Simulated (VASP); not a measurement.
# SrTl (Pm-3m) in VASP: a series of runs, part 3 of 3

VASP 6.6.1.

## (4) Single point, r2SCAN

This run uses another cell than the first one, of 32.94 Å³/atom.

The input, POSCAR:

```
SrTl
1.0
    4.0386409400      0.0000000000      0.0000000000
    0.0000000000      4.0386409400      0.0000000000
    0.0000000000      0.0000000000      4.0386409400
Sr Tl
1 1
Direct
    0.0000000000      0.0000000000      0.0000000000
    0.5000000000      0.5000000000      0.5000000000
```

The input, INCAR.step1:

```
PREC = Accurate
ENCUT = 520
ISMEAR = -1
SIGMA = 0.1
LREAL = False
LASPH = True
NELM = 80
NBANDS = 18
GGA = PE
ALGO = Normal
EDIFF = 1E-4
LWAVE = True
LCHARG = False
```

The input, INCAR.step2:

```
PREC = Accurate
ENCUT = 520
EDIFF = 1E-7
ISMEAR = -1
SIGMA = 0.1
LREAL = False
LASPH = True
NELM = 80
ALGO = Normal
ISIF = 2
LWAVE = False
LCHARG = True
METAGGA = R2SCAN
LMIXTAU = True
LELF = True
LVHAR = True
NBANDS = 18
ISTART = 1
```

The input, KPOINTS:

```
regular mesh
0
Gamma
  8 8 8
```

Potentials or basis: VASP PAW PBE potentials, release 64 (Sr_sv, Tl_d).

On the command line:

```
cat potpaw_PBE.64/Sr_sv/POTCAR potpaw_PBE.64/Tl_d/POTCAR > POTCAR
cp INCAR.step1 INCAR
mpirun -np 1 vasp_std > vasp.out
cp INCAR.step2 INCAR
mpirun -np 1 vasp_std > vasp.out
```

OUTCAR:

```text
PREC = Accurate
   ENCUT = 520
   EDIFF = 1E-7
   ISMEAR = -1
   LREAL = False
   LASPH = True
   NELM = 80
   ISIF = 2
   METAGGA = R2SCAN
   ISTART = 1

 ion  position               nearest neighbor table
   1  0.000  0.000  0.000-   2 3.50   2 3.50   2 3.50   2 3.50   2 3.50   2 3.50   2 3.50   2 3.50

   2  0.500  0.500  0.500-   1 3.50   1 3.50   1 3.50   1 3.50   1 3.50   1 3.50   1 3.50   1 3.50

  LATTYP: Found a simple cubic cell.
 ALAT       =     4.0386409400

  Lattice vectors:

 A1 = (   4.0386409400,   0.0000000000,   0.0000000000)
 A2 = (   0.0000000000,   4.0386409400,   0.0000000000)
 A3 = (   0.0000000000,   0.0000000000,   4.0386409400)

Analysis of symmetry for initial positions (statically):
=====================================================================
 Subroutine PRICEL returns:
 Original cell was already a primitive cell.

 Routine SETGRP: Setting up the symmetry group for a
 simple cubic supercell.

 Subroutine GETGRP returns: Found 48 space group operations
 (whereof 48 operations were pure point group operations)
 out of a pool of 48 trial point group operations.

The static configuration has the point symmetry O_h .

Analysis of symmetry for dynamics (positions and initial velocities):
=====================================================================
 Subroutine PRICEL returns:
 Original cell was already a primitive cell.

 Routine SETGRP: Setting up the symmetry group for a
 simple cubic supercell.

 Subroutine GETGRP returns: Found 48 space group operations
 (whereof 48 operations were pure point group operations)
 out of a pool of 48 trial point group operations.

The dynamic configuration has the point symmetry O_h .

 Subroutine INISYM returns: Found 48 space group operations
 (whereof 48 operations are pure point group operations),
 and found     1 'primitive' translations

----------------------------------------------------------------------------------------

                                     Primitive cell

  volume of cell :      65.8727

  direct lattice vectors                    reciprocal lattice vectors
     4.038640940  0.000000000  0.000000000     0.247608048  0.000000000  0.000000000
     0.000000000  4.038640940  0.000000000     0.000000000  0.247608048  0.000000000
     0.000000000  0.000000000  4.038640940     0.000000000  0.000000000  0.247608048

  length of vectors
     4.038640940  4.038640940  4.038640940     0.247608048  0.247608048  0.247608048

  position of ions in fractional coordinates (direct lattice)
     0.000000000  0.000000000  0.000000000
     0.500000000  0.500000000  0.500000000

  ion indices of the primitive-cell ions
   primitive index   ion index
                 1           1
                 2           2

----------------------------------------------------------------------------------------

 KPOINTS: regular mesh

Automatic generation of k-mesh.
 Grid dimensions read from file:
 generate k-points for:    8    8    8

 Generating k-lattice:

  Cartesian coordinates                     Fractional coordinates (reciprocal lattice)
     0.030951006  0.000000000  0.000000000     0.125000000  0.000000000  0.000000000
     0.000000000  0.030951006  0.000000000     0.000000000  0.125000000  0.000000000
     0.000000000  0.000000000  0.030951006     0.000000000  0.000000000  0.125000000

  Length of vectors
     0.030951006  0.030951006  0.030951006

  Shift w.r.t. Gamma in fractional coordinates (k-lattice)
     0.000000000  0.000000000  0.000000000

 Subroutine IBZKPT returns following result:
 ===========================================

 Found     35 irreducible k-points:

 Following reciprocal coordinates:
            Coordinates               Weight
  0.000000  0.000000  0.000000      1.000000
  0.125000  0.000000  0.000000      6.000000
  0.250000  0.000000  0.000000      6.000000
  0.375000  0.000000  0.000000      6.000000
  0.500000  0.000000  0.000000      3.000000
  0.125000  0.125000  0.000000     12.000000
[... 16 lines left out ...]
  0.375000  0.375000  0.125000     24.000000
  0.500000  0.375000  0.125000     24.000000
 [... further k-points ...]
   k-points           NKPTS =     35   k-points in BZ     NKDIM =     35   number of bands    NBANDS=     18
   number of dos      NEDOS =    301   number of ions     NIONS =      2
   total plane-waves  NPLWV =  27000
   dimension x,y,z NGX =    30 NGY =   30 NGZ =   30
   dimension x,y,z NGXF=    60 NGYF=   60 NGZF=   60
   ions per type =               1   1
   NGX,Y,Z   is equivalent  to a cutoff of  12.35, 12.35, 12.35 a.u.
   NGXF,Y,Z  is equivalent  to a cutoff of  24.70, 24.70, 24.70 a.u.
 SYSTEM =  unknown system
   PREC   = accura    normal or accurate (medium, high low for compatibility)
   ISTART =      1    job   : 0-new  1-cont  2-samecut
   ICHARG =      0    charge: 1-file 2-atom 10-const
   ISPIN  =      1    spin polarized calculation?
   LNONCOLLINEAR =      F non collinear calculations
   LSORBIT =      F    spin-orbit coupling
   LASPH  =      T    aspherical Exc in radial PAW
   ENCUT  =  520.0 eV  38.22 Ry    6.18 a.u.   7.51  7.51  7.51*2*pi/ulx,y,z
   NELM   =     80;   NELMIN=  2; NELMDL=  0     # of ELM steps
   EDIFF  = 0.1E-06   stopping-criterion for ELM
   LREAL  =      F    real-space projection
   EDIFFG = 0.1E-05   stopping-criterion for IOM
   NSW    =      0    number of steps for IOM
   IBRION =     -1    ionic relax: 0-MD 1-quasi-New 2-CG
   NFREE  =      0    steps in history (QN), initial steepest desc. (CG)
   ISIF   =      2    stress and relaxation
   ISYM   =      2    0-nonsym 1-usesym 2-fastsym
   POTIM  = 0.5000    time-step for ionic-motion
   TEBEG  =    0.0;   TEEND  =   0.0 temperature during run
   PSTRESS=    0.0 pullay stress
   NELECT =      23.0000    total number of electrons
   NUPDOWN=      -1.0000    fix difference up-down
   EMIN   =  10.00;   EMAX   =-10.00  energy-range for DOS
   EFERMI =   0.00;   METHOD = LEGACY
   ISMEAR =    -1;   SIGMA  =   0.10  broadening in eV -4-tet -1-fermi 0-gaus
   EFERMI_NEDOS =   21; number of points for ismear=-14 and -15
   IALGO  =     38    algorithm
   IMIX   =      4    mixing-type and parameters
     AMIX     =   0.40;   BMIX     =  1.00
     AMIX_MAG =   1.60;   BMIX_MAG =  1.00
  volume/ion in A,a.u.               =      32.94       222.27
  Fermi-wavevector in a.u.,A,eV,Ry     =   1.152786  2.178451 18.081008  1.328917
  Thomas-Fermi vector in A             =   2.289435
   LORBIT       =      0    0 simple, 1 ext, 2 COOP (PROOUT), +10 PAW based schemes
   METAGGA = R2SCAN    functional components
   LHFCALC =     F    Hartree Fock is set to
   AEXX    =    0.0000 exact exchange contribution
   IVDW    =     0    specifies the selected vdW correction
   LEPSILON=     F    determine dielectric tensor
   LRPA    =     F    only Hartree local field effects (RPA)
 non-spin polarized calculation
  energy-cutoff  :      520.00
  volume of cell :       65.87
 maximum number of plane-waves:      1800
   NGX = 15   NGY = 15   NGZ = 15

 number of electron      23.0000006 magnetization

 Free energy of the ion-electron system (eV)
  ---------------------------------------------------
  ext. energy  EPLUGINS =         0.00000000
  ---------------------------------------------------
  free energy    TOTEN  =       -69.33407725 eV

  energy without entropy =      -69.29180038  energy(sigma->0) =      -69.31293882

 E-fermi :   4.4036     XC(G=0):  -9.8883

 val. band max:        4.3095202157   @ k =   0.2500   0.2500   0.0000
 cond. band min:       4.4559353843   @ k =   0.3750   0.2500   0.1250
 fundamental gap:      0.1464151687
 Fermi energy:         4.4036376059

 k-point     1 :       0.0000    0.0000    0.0000
  band No.  band energies     occupation
      1     -32.8791      2.00000
      2     -14.2129      2.00000
      3     -14.2129      2.00000
      4     -14.2129      2.00000
      5      -7.5256      2.00000
      6      -7.5256      2.00000
[... 10 lines left out ...]
     17       9.8701      0.00000
     18       9.8701      0.00000

 k-point     2 :       0.1250    0.0000    0.0000
  band No.  band energies     occupation
      1     -32.8775      2.00000
      2     -14.2459      2.00000
      3     -14.2109      2.00000
      4     -14.2109      2.00000
      5      -7.5230      2.00000
      6      -7.5003      2.00000
[... 10 lines left out ...]
     17      10.2192      0.00000
     18      10.2192      0.00000
[... 442 lines left out ...]
 k-point    24 :       0.5000    0.3750    0.1250
  band No.  band energies     occupation
      1     -32.8580      2.00000
      2     -14.3874      2.00000
      3     -14.3544      2.00000
      4     -14.2067      2.00000
      5      -7.5037      2.00000
      6      -7.4482      2.00000
[... 10 lines left out ...]
     17      10.8345      0.00000
     18      11.4999      0.00000

 [... further k-points ...]
[... 5 lines left out ...]
  --------------------------------------------------------------------------------------
  -------------------------------------------------------------------------------------
  Total        0.2659459      0.2659459      0.2659459      0.0000000      0.0000000      0.0000000
  in kB        6.4684199      6.4684199      6.4684199      0.0000000      0.0000000      0.0000000
  external PRESSURE =       6.4684199 kB  Pullay stress =       0.0000000 kB

 VOLUME and BASIS-vectors are now :
 -----------------------------------------------------------------------------
  energy-cutoff  :      520.00
  volume of cell :       65.87
      direct lattice vectors                 reciprocal lattice vectors
     4.038640940  0.000000000  0.000000000     0.247608048  0.000000000  0.000000000
     0.000000000  4.038640940  0.000000000     0.000000000  0.247608048  0.000000000
     0.000000000  0.000000000  4.038640940     0.000000000  0.000000000  0.247608048

 POSITION                                       TOTAL-FORCE (eV/Angst)
 -----------------------------------------------------------------------------------
      0.00000      0.00000      0.00000         0.000000      0.000000      0.000000
      2.01932      2.01932      2.01932         0.000000      0.000000      0.000000
 -----------------------------------------------------------------------------------
    total drift:                                0.000000      0.000000      0.000000

  FREE ENERGIE OF THE ION-ELECTRON SYSTEM (eV)
  ---------------------------------------------------
  free  energy   TOTEN  =       -69.3340772506 eV

  energy  without entropy=      -69.2918003795  energy(sigma->0) =      -69.31293882
```

OUTCAR.step1:

```text
PREC = Accurate
   ENCUT = 520
   ISMEAR = -1
   LREAL = False
   LASPH = True
[... 725 lines left out ...]
      0.00000      0.00000      0.00000         0.000000      0.000000      0.000000
      2.01932      2.01932      2.01932         0.000000      0.000000      0.000000
 -----------------------------------------------------------------------------------
    total drift:                                0.000000      0.000000      0.000000

  FREE ENERGIE OF THE ION-ELECTRON SYSTEM (eV)
  ---------------------------------------------------
  free  energy   TOTEN  =        -4.7278673240 eV

  energy  without entropy=       -4.6833359106  energy(sigma->0) =       -4.70560162
```

Run time: 66 s. Hardware: 1 thread of Intel Xeon 6975P-C (Granite Rapids), shared host; peak memory 0.19 GiB.

What came out:

- Free energy: -69.3341 eV
- Pressure: 0.6 GPa
- Band gap on the k mesh: zero (an odd number of electrons rules out a gap without spin polarisation)

Caveat: the PAW data sets were made with another functional, which shifts forces and pressure a little; spin-orbit coupling is left out, which moves the levels of the heavy elements.

## (5) Overview

```csv
cell,gap on the mesh (eV),pressure (GPa)
"a = 3.983 Å, 2 atoms",none,2.2
"a = 4.011 Å, 2 atoms",none,1.4
"a = 4.039 Å, 2 atoms",none,0.6
```

Alike in all rows: task single point; level r2SCAN; potentials or basis VASP PAW PBE potentials, release 64 (Sr_sv, Tl_d); no spin polarisation; k mesh 8 × 8 × 8; cutoff (eV) 520; smearing fermi-dirac 0.1 eV.

Caveats: the PAW data sets were made with another functional, which shifts forces and pressure a little; spin-orbit coupling is left out, which moves the levels of the heavy elements.

Absolute energies hang on the potentials; compare differences alone.
